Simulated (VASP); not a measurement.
# NdCd (Pm-3m) in VASP: a series of runs

Runs on NdCd. Level: PBEsol. Tasks: single point.

Everything below comes from runs of VASP 6.6.1. Logs are shortened: lines on timing, memory, paths and dates and some standing lists are left out, and cuts for length are marked.

### Step 1. The cell of the first run

The structure is cubic, space group Pm-3m (No. 221). Conventional cell: a = 3.969 Å, b = 3.969 Å, c = 3.969 Å, α = 90.00°, β = 90.00°, γ = 90.00°. Within 4.5 Å of Nd (site symmetry m-3m) lie 8 Cd at 3.44 Å and 6 Nd at 3.97 Å. Cd (site symmetry m-3m) has 8 Nd at 3.44 Å and 6 Cd at 3.97 Å within 4.5 Å.

### Step 2. Single point, PBEsol, collinear spin, ferromagnetic start

INCAR reads:

```
PREC = Accurate
ENCUT = 520
EDIFF = 1E-6
ISMEAR = 0
SIGMA = 0.1
LREAL = F
LASPH = T
NELM = 150
ALGO = Normal
ISIF = 2
LWAVE = F
LCHARG = F
ISPIN = 2
MAGMOM = 2.1 0
LORBIT = 11
LMAXMIX = 6
GGA = PS
NBANDS = 24
```

KPOINTS reads:

```
Automatic mesh
0
Gamma
  8 8 8
```

POSCAR reads:

```
NdCd
1.0
    3.9687144547      0.0000000000      0.0000000000
    0.0000000000      3.9687144547      0.0000000000
    0.0000000000      0.0000000000      3.9687144547
Nd Cd
1 1
Direct
    0.5000000000      0.5000000000      0.5000000000
    0.0000000000      0.0000000000      0.0000000000
```

Potentials or basis: VASP PAW PBE potentials, release 64 (Nd, Cd).

Launch:

```
$ cat potpaw_PBE.64/Nd/POTCAR potpaw_PBE.64/Cd/POTCAR > POTCAR
$ mpirun -np 1 vasp_std > vasp.out
```

OUTCAR:

```text
PREC = Accurate
   ENCUT = 520
   EDIFF = 1E-6
   ISMEAR = 0
   LREAL = F
   LASPH = T
   NELM = 150
   ISIF = 2
   ISPIN = 2
   LORBIT = 11
   GGA = PS

 ion  position               nearest neighbor table
   1  0.500  0.500  0.500-   2 3.44   2 3.44   2 3.44   2 3.44   2 3.44   2 3.44   2 3.44   2 3.44

   2  0.000  0.000  0.000-   1 3.44   1 3.44   1 3.44   1 3.44   1 3.44   1 3.44   1 3.44   1 3.44

  LATTYP: Found a simple cubic cell.
 ALAT       =     3.9687144547

  Lattice vectors:

 A1 = (   3.9687144547,   0.0000000000,   0.0000000000)
 A2 = (   0.0000000000,   3.9687144547,   0.0000000000)
 A3 = (   0.0000000000,   0.0000000000,   3.9687144547)

Analysis of symmetry for initial positions (statically):
=====================================================================
 Subroutine PRICEL returns:
 Original cell was already a primitive cell.

 Routine SETGRP: Setting up the symmetry group for a
 simple cubic supercell.

 Subroutine GETGRP returns: Found 48 space group operations
 (whereof 48 operations were pure point group operations)
 out of a pool of 48 trial point group operations.

The static configuration has the point symmetry O_h .

Analysis of symmetry for dynamics (positions and initial velocities):
=====================================================================
 Subroutine PRICEL returns:
 Original cell was already a primitive cell.

 Routine SETGRP: Setting up the symmetry group for a
 simple cubic supercell.

 Subroutine GETGRP returns: Found 48 space group operations
 (whereof 48 operations were pure point group operations)
 out of a pool of 48 trial point group operations.

The dynamic configuration has the point symmetry O_h .

Analysis of structural, dynamic, and magnetic symmetry:
=====================================================================
 Subroutine PRICEL returns:
 Original cell was already a primitive cell.

 Routine SETGRP: Setting up the symmetry group for a
 simple cubic supercell.

 Subroutine GETGRP returns: Found 48 space group operations
 (whereof 48 operations were pure point group operations)
 out of a pool of 48 trial point group operations.

The overall configuration has the point symmetry O_h .

 Subroutine INISYM returns: Found 48 space group operations
 (whereof 48 operations are pure point group operations),
 and found     1 'primitive' translations

----------------------------------------------------------------------------------------

                                     Primitive cell

  volume of cell :      62.5100

  direct lattice vectors                    reciprocal lattice vectors
     3.968714455  0.000000000  0.000000000     0.251970761  0.000000000  0.000000000
     0.000000000  3.968714455  0.000000000     0.000000000  0.251970761  0.000000000
     0.000000000  0.000000000  3.968714455     0.000000000  0.000000000  0.251970761

  length of vectors
     3.968714455  3.968714455  3.968714455     0.251970761  0.251970761  0.251970761

  position of ions in fractional coordinates (direct lattice)
     0.500000000  0.500000000  0.500000000
     0.000000000  0.000000000  0.000000000

  ion indices of the primitive-cell ions
   primitive index   ion index
                 1           1
                 2           2

----------------------------------------------------------------------------------------

 KPOINTS: Automatic mesh

Automatic generation of k-mesh.
 Grid dimensions read from file:
 generate k-points for:    8    8    8

 Generating k-lattice:

  Cartesian coordinates                     Fractional coordinates (reciprocal lattice)
     0.031496345  0.000000000  0.000000000     0.125000000  0.000000000  0.000000000
     0.000000000  0.031496345  0.000000000     0.000000000  0.125000000  0.000000000
     0.000000000  0.000000000  0.031496345     0.000000000  0.000000000  0.125000000

  Length of vectors
     0.031496345  0.031496345  0.031496345

  Shift w.r.t. Gamma in fractional coordinates (k-lattice)
     0.000000000  0.000000000  0.000000000

 Subroutine IBZKPT returns following result:
[... 42 lines left out ...]
   IVDW    =     0    specifies the selected vdW correction
   LEPSILON=     F    determine dielectric tensor
   LRPA    =     F    only Hartree local field effects (RPA)
 spin polarized calculation
 Gauss-broadening in eV      SIGMA  =   0.10
  energy-cutoff  :      520.00
  volume of cell :       62.51
 maximum number of plane-waves:      1743
 NGX is ok and might be reduce to    30
   NGX = 15   NGY = 15   NGZ = 15

 number of electron      26.0000011 magnetization       3.9633425

 Free energy of the ion-electron system (eV)
  ---------------------------------------------------
  ext. energy  EPLUGINS =         0.00000000
  ---------------------------------------------------
  free energy    TOTEN  =        -8.50422602 eV

  energy without entropy =       -8.44427032  energy(sigma->0) =       -8.47424817

 E-fermi :   3.1066     XC(G=0):  -9.9409

 val. band max:        3.1026524905   @ k =   0.3750   0.1250   0.0000
 cond. band min:       3.1135157703   @ k =   0.0000   0.0000   0.0000
 fundamental gap:      0.0108632798
 Fermi energy:         3.1065506994

 spin component 1

 k-point     1 :       0.0000    0.0000    0.0000
  band No.  band energies     occupation
      1     -34.3166      1.00000
      2     -15.4363      1.00000
      3     -15.4363      1.00000
      4     -15.4363      1.00000
      5      -5.3936      1.00000
      6      -5.3936      1.00000
[... 16 lines left out ...]
     23       7.5030      0.00000
     24       7.5030      0.00000
[... 598 lines left out ...]
      2     -15.7103      1.00000
      3     -15.6608      1.00000
      4     -15.4287      1.00000
      5      -5.3703      1.00000
      6      -5.2941      1.00000
[... 16 lines left out ...]
     23       7.6100      0.00000
     24       8.2105      0.00000

 [... further k-points ...]

 spin component 2

 k-point     1 :       0.0000    0.0000    0.0000
  band No.  band energies     occupation
      1     -32.6954      1.00000
      2     -14.1826      1.00000
      3     -14.1826      1.00000
      4     -14.1826      1.00000
      5      -5.3664      1.00000
      6      -5.3664      1.00000
[... 16 lines left out ...]
     23       8.0826      0.00000
     24       8.0826      0.00000
[... 598 lines left out ...]
      2     -14.4849      1.00000
      3     -14.4298      1.00000
      4     -14.1723      1.00000
      5      -5.3424      1.00000
      6      -5.2718      1.00000
[... 16 lines left out ...]
     23       8.1481      0.00000
     24       9.0515      0.00000

 [... further k-points ...]
[... 5 lines left out ...]
  --------------------------------------------------------------------------------------
  -------------------------------------------------------------------------------------
  Total       -1.6137305     -1.6137305     -1.6137305      0.0000000     -0.0000000      0.0000000
  in kB      -41.3610946    -41.3610946    -41.3610946      0.0000000     -0.0000000      0.0000000
  external PRESSURE =     -41.3610946 kB  Pullay stress =       0.0000000 kB

 VOLUME and BASIS-vectors are now :
 -----------------------------------------------------------------------------
  energy-cutoff  :      520.00
  volume of cell :       62.51
      direct lattice vectors                 reciprocal lattice vectors
     3.968714455  0.000000000  0.000000000     0.251970761  0.000000000  0.000000000
     0.000000000  3.968714455  0.000000000     0.000000000  0.251970761  0.000000000
     0.000000000  0.000000000  3.968714455     0.000000000  0.000000000  0.251970761

 POSITION                                       TOTAL-FORCE (eV/Angst)
 -----------------------------------------------------------------------------------
      1.98436      1.98436      1.98436         0.000000      0.000000      0.000000
      0.00000      0.00000      0.00000         0.000000      0.000000      0.000000
 -----------------------------------------------------------------------------------
    total drift:                                0.000000      0.000000     -0.000000

  FREE ENERGIE OF THE ION-ELECTRON SYSTEM (eV)
  ---------------------------------------------------
  free  energy   TOTEN  =        -8.5042260224 eV

  energy  without entropy=       -8.4442703165  energy(sigma->0) =       -8.47424817

 total charge

# of ion       s       p       d       f       tot
--------------------------------------------------
    1        1.995   5.427   0.385   3.364  11.170
    2        0.606   0.281   9.445   0.000  10.333
--------------------------------------------------
tot          2.601   5.708   9.830   3.364  21.502

 magnetization (x)

# of ion       s       p       d       f       tot
--------------------------------------------------
    1       -0.008  -0.109   0.099   3.335   3.318
    2       -0.010   0.038   0.003   0.000   0.031
--------------------------------------------------
tot         -0.018  -0.071   0.102   3.335   3.349
```

Wall time 2.9 min (1 thread of Oxide Virtual Turin-like, shared host); peak memory 0.22 GiB.

What came out:

* Free energy: -8.5042 eV
* Pressure: -4.1 GPa
* Band gap on the k mesh: zero (filled and empty bands overlap)
* Net moment: 3.96 μB per cell
* Site moments: Nd +3.32; Cd +0.03 μB
* Valence electrons inside the program's atomic spheres: Nd 11.17; Cd 10.33

Levels at points of the mesh, in eV from the Fermi level:
Spin up:
```
           k point  band 13  band 14  band 15  band 16  band 17  band 18
(0.00, 0.00, 0.00)    -0.10    -0.10     0.01     0.01     0.43     0.43
(0.50, 0.00, 0.00)    -0.12     0.01     0.01     0.27     0.36     0.50
(0.50, 0.50, 0.00)    -0.22    -0.06    -0.06     0.05     0.21     0.56
(0.50, 0.50, 0.50)    -1.36    -0.09    -0.09    -0.09     0.52     0.54
```
Spin down:
```tsv
k point	band 7	band 8	band 9	band 10	band 11	band 12	band 13	band 14	band 15	band 16
(0.00, 0.00, 0.00)	-8.32	-8.32	-8.32	-5.68	0.67	0.67	2.05	2.05	2.05	2.41
(0.50, 0.00, 0.00)	-8.33	-8.30	-8.27	-3.22	-2.34	0.99	1.71	1.71	1.93	2.13
(0.50, 0.50, 0.00)	-8.39	-8.38	-8.16	-3.30	0.38	0.38	0.87	2.23	2.26	2.26
(0.50, 0.50, 0.50)	-8.37	-8.16	-8.16	-1.20	-1.20	-1.20	-0.80	2.20	2.20	2.20
```

Caveat: the magnetic or orbital state may not be the lowest; the cell stands under tension; the PAW data sets were made with another functional, which shifts forces and pressure a little; spin-orbit coupling is left out, which moves the levels of the heavy elements; semilocal functionals describe open f shells poorly, which spoils levels, moments and volumes. The state reached can hang on the start; a lower one may exist.

### Step 3. Single point, PBEsol, collinear spin, ferromagnetic start

This run uses another cell than the first one, of 25.57 Å³/atom.

INCAR reads:

```
ALGO = Normal
EDIFF = 1E-7
ENCUT = 520
GGA = PS
ISIF = 2
ISMEAR = 0
ISPIN = 2
LASPH = T
LCHARG = T
LELF = T
LMAXMIX = 6
LORBIT = 11
LREAL = F
LVHAR = T
LWAVE = F
MAGMOM = 2.1 0
NBANDS = 24
NELM = 150
PREC = Accurate
SIGMA = 0.1
```

KPOINTS reads:

```
k-points
0
Gamma
  8 8 8
```

POSCAR reads:

```
NdCd
1.0
    3.7119301429      0.0000000000      0.0000000000
    0.0000000000      3.7119301429      0.0000000000
    0.0000000000      0.0000000000      3.7119301429
Nd Cd
1 1
Direct
    0.5000000000      0.5000000000      0.5000000000
    0.0000000000      0.0000000000      0.0000000000
```

Potentials or basis: VASP PAW PBE potentials, release 64 (Nd, Cd).

Launch:

```
$ cat potpaw_PBE.64/Nd/POTCAR potpaw_PBE.64/Cd/POTCAR > POTCAR
$ mpirun -np 1 vasp_std > vasp.out
```

It took 1.8 min on 1 thread of Oxide Virtual Turin-like, shared host; peak memory 0.19 GiB.

It converged, with:

- Free energy: -8.5645 eV
- Pressure: 3.7 GPa
- Band gap on the k mesh: zero (filled and empty bands overlap)
- Net moment: 4.00 μB per cell
- Site moments: Nd +3.29; Cd +0.05 μB
- Valence electrons inside the program's atomic spheres: Nd 11.20; Cd 10.43

Levels at points of the mesh, in eV from the Fermi level:
Spin up:
```
           k point  band 13  band 14  band 15  band 16  band 17  band 18
(0.00, 0.00, 0.00)    -0.17    -0.10    -0.10    -0.10     0.39     0.39
(0.50, 0.00, 0.00)    -0.11     0.00     0.06     0.06     0.31     0.51
(0.50, 0.50, 0.00)    -0.26     0.00     0.00     0.11     0.34     0.59
(0.50, 0.50, 0.50)    -1.36    -0.08    -0.08    -0.08     0.56     0.56
```
Spin down:
```
           k point  band 7  band 8  band 9  band 10  band 11  band 12  band 13  band 14  band 15  band 16
(0.00, 0.00, 0.00)   -8.53   -8.53   -8.53    -6.23     0.66     0.66     2.01     2.01     2.01     2.37
(0.50, 0.00, 0.00)   -8.53   -8.50   -8.46    -3.06    -2.56     0.91     1.81     1.81     1.88     2.13
(0.50, 0.50, 0.00)   -8.66   -8.66   -8.29    -3.65     0.62     0.62     1.18     2.26     2.41     2.41
(0.50, 0.50, 0.50)   -8.55   -8.28   -8.28    -1.68    -1.68    -1.68    -0.52     2.22     2.22     2.22
```

Caveat: the magnetic or orbital state may not be the lowest; the cell stands under pressure; the PAW data sets were made with another functional, which shifts forces and pressure a little; spin-orbit coupling is left out, which moves the levels of the heavy elements; semilocal functionals describe open f shells poorly, which spoils levels, moments and volumes. The state reached can hang on the start; a lower one may exist.

### Step 4. Single point, PBEsol, collinear spin, ferromagnetic start

This run uses another cell than the first one, of 26.28 Å³/atom.

INCAR reads:

```
PREC = Accurate ; ENCUT = 520
EDIFF = 1E-6 ; ISMEAR = 0
SIGMA = 0.1 ; LREAL = False
LASPH = True ; NELM = 150
ALGO = Normal ; ISIF = 2
LWAVE = False ; LCHARG = True
ISPIN = 2 ; MAGMOM = 2.1 0
LORBIT = 11 ; LMAXMIX = 6
GGA = PS ; LELF = True
LVHAR = True ; NBANDS = 24
```

KPOINTS reads:

```
regular mesh
0
Gamma
  8 8 8
```

POSCAR reads:

```
NdCd
1.0
    3.7459864503      0.0000000000      0.0000000000
    0.0000000000      3.7459864503      0.0000000000
    0.0000000000      0.0000000000      3.7459864503
Nd Cd
1 1
Direct
    0.5000000000      0.5000000000      0.5000000000
    0.0000000000      0.0000000000      0.0000000000
```

Launch:

```
$ cat potpaw_PBE.64/Nd/POTCAR potpaw_PBE.64/Cd/POTCAR > POTCAR
$ mpirun -np 1 vasp_std > vasp.out
```

It took 2.8 min on 1 thread of Oxide Virtual Turin-like, shared host; peak memory 0.2 GiB.

It converged, with:

```
Free energy                                           : -8.5908 eV
Pressure                                              : 2.2 GPa
Band gap on the k mesh                                : zero (filled and empty bands overlap)
Net moment                                            : 3.99 μB per cell
Site moments                                          : Nd +3.29; Cd +0.04 μB
Valence electrons inside the program's atomic spheres : Nd 11.19; Cd 10.41
```

Levels at points of the mesh, in eV from the Fermi level:
Spin up:
```
           k point  band 12  band 13  band 14  band 15  band 16  band 17  band 18  band 19
(0.00, 0.00, 0.00)    -0.15    -0.15    -0.10    -0.10    -0.10     0.40     0.40     0.40
(0.50, 0.00, 0.00)    -0.20    -0.11     0.04     0.06     0.06     0.32     0.51     0.51
(0.50, 0.50, 0.00)    -0.25    -0.25    -0.01    -0.01     0.10     0.32     0.59     1.05
(0.50, 0.50, 0.50)    -2.03    -1.35    -0.08    -0.08    -0.08     0.56     0.56     0.56
```
Spin down:
```csv
k point,band 7,band 8,band 9,band 10,band 11,band 12,band 13,band 14,band 15,band 16
"(0.00, 0.00, 0.00)",-8.49,-8.49,-8.49,-6.16,0.66,0.66,2.02,2.02,2.02,2.38
"(0.50, 0.00, 0.00)",-8.50,-8.47,-8.42,-3.10,-2.53,0.93,1.80,1.80,1.88,2.13
"(0.50, 0.50, 0.00)",-8.61,-8.61,-8.26,-3.60,0.59,0.59,1.13,2.25,2.38,2.38
"(0.50, 0.50, 0.50)",-8.52,-8.26,-8.26,-1.61,-1.61,-1.61,-0.56,2.22,2.22,2.22
```

Caveat: the magnetic or orbital state may not be the lowest; the PAW data sets were made with another functional, which shifts forces and pressure a little; spin-orbit coupling is left out, which moves the levels of the heavy elements; semilocal functionals describe open f shells poorly, which spoils levels, moments and volumes. The state reached can hang on the start; a lower one may exist.

### Step 5. Single point, PBEsol, collinear spin, ferromagnetic start

This run uses another cell than the first one, of 26.99 Å³/atom.

INCAR reads:

```
SYSTEM = NdCd
ALGO = Normal ; EDIFF = 1E-6
ENCUT = 520 ; GGA = PS
ISIF = 2 ; ISMEAR = 0
ISPIN = 2 ; LASPH = .True.
LCHARG = .False. ; LMAXMIX = 6
LORBIT = 11 ; LREAL = .False.
LWAVE = .False. ; MAGMOM = 2.1 0
NBANDS = 24 ; NELM = 150
PREC = Accurate ; SIGMA = 0.1
```

KPOINTS reads:

```
k-points
0
Gamma
  8 8 8
  0 0 0
```

POSCAR reads:

```
NdCd
1.0
    3.7794345277      0.0000000000      0.0000000000
    0.0000000000      3.7794345277      0.0000000000
    0.0000000000      0.0000000000      3.7794345277
Nd Cd
1 1
Direct
    0.5000000000      0.5000000000      0.5000000000
    0.0000000000      0.0000000000      0.0000000000
```

Launch:

```
$ cat potpaw_PBE.64/Nd/POTCAR potpaw_PBE.64/Cd/POTCAR > POTCAR
$ mpirun -np 1 vasp_std > vasp.out
```

Wall time 3.1 min (1 thread of Oxide Virtual Turin-like, shared host); peak memory 0.2 GiB.

The run converged. Its results:

| Property | Result |
| --- | --- |
| Free energy | -8.6046 eV |
| Pressure | 1.0 GPa |
| Band gap on the k mesh | zero (filled and empty bands overlap) |
| Net moment | 3.98 μB per cell |
| Site moments | Nd +3.29; Cd +0.04 μB |
| Valence electrons inside the program's atomic spheres | Nd 11.19; Cd 10.40 |

Levels at points of the mesh, in eV from the Fermi level:
Spin up:
| k point | band 13 | band 14 | band 15 | band 16 | band 17 | band 18 |
| --- | --- | --- | --- | --- | --- | --- |
| (0.00, 0.00, 0.00) | -0.12 | -0.10 | -0.10 | -0.10 | 0.40 | 0.40 |
| (0.50, 0.00, 0.00) | -0.11 | 0.05 | 0.05 | 0.08 | 0.33 | 0.51 |
| (0.50, 0.50, 0.00) | -0.25 | -0.01 | -0.01 | 0.09 | 0.30 | 0.58 |
| (0.50, 0.50, 0.50) | -1.35 | -0.08 | -0.08 | -0.08 | 0.56 | 0.56 |
Spin down:
```tsv
k point	band 7	band 8	band 9	band 10	band 11	band 12	band 13	band 14	band 15	band 16
(0.00, 0.00, 0.00)	-8.46	-8.46	-8.46	-6.09	0.66	0.66	2.02	2.02	2.02	2.38
(0.50, 0.00, 0.00)	-8.47	-8.43	-8.39	-3.13	-2.50	0.94	1.78	1.78	1.89	2.13
(0.50, 0.50, 0.00)	-8.57	-8.57	-8.24	-3.55	0.55	0.55	1.09	2.25	2.36	2.36
(0.50, 0.50, 0.50)	-8.49	-8.24	-8.24	-1.54	-1.54	-1.54	-0.59	2.22	2.22	2.22
```

Caveat: the magnetic or orbital state may not be the lowest; the PAW data sets were made with another functional, which shifts forces and pressure a little; spin-orbit coupling is left out, which moves the levels of the heavy elements; semilocal functionals describe open f shells poorly, which spoils levels, moments and volumes.

### Step 6. Summary

```csv
cell,gap on the mesh (eV),pressure (GPa),moment (μB)
"a = 3.969 Å, 2 atoms",none,-4.1,3.96
"a = 3.712 Å, 2 atoms",none,3.7,4.00
"a = 3.746 Å, 2 atoms",none,2.2,3.99
"a = 3.779 Å, 2 atoms",none,1.0,3.98
```

Alike in all rows: task single point; level PBEsol; potentials or basis VASP PAW PBE potentials, release 64 (Nd, Cd); spin collinear, ferromagnetic start; k mesh 8 × 8 × 8; cutoff (eV) 520; smearing gaussian 0.1 eV.

Caveats: the magnetic or orbital state may not be the lowest; the PAW data sets were made with another functional, which shifts forces and pressure a little; spin-orbit coupling is left out, which moves the levels of the heavy elements; semilocal functionals describe open f shells poorly, which spoils levels, moments and volumes; the cell stands under tension (at least some runs); the cell stands under pressure (at least some runs).

Total energies depend on the potentials used, so only differences within one code and one set of settings carry meaning.
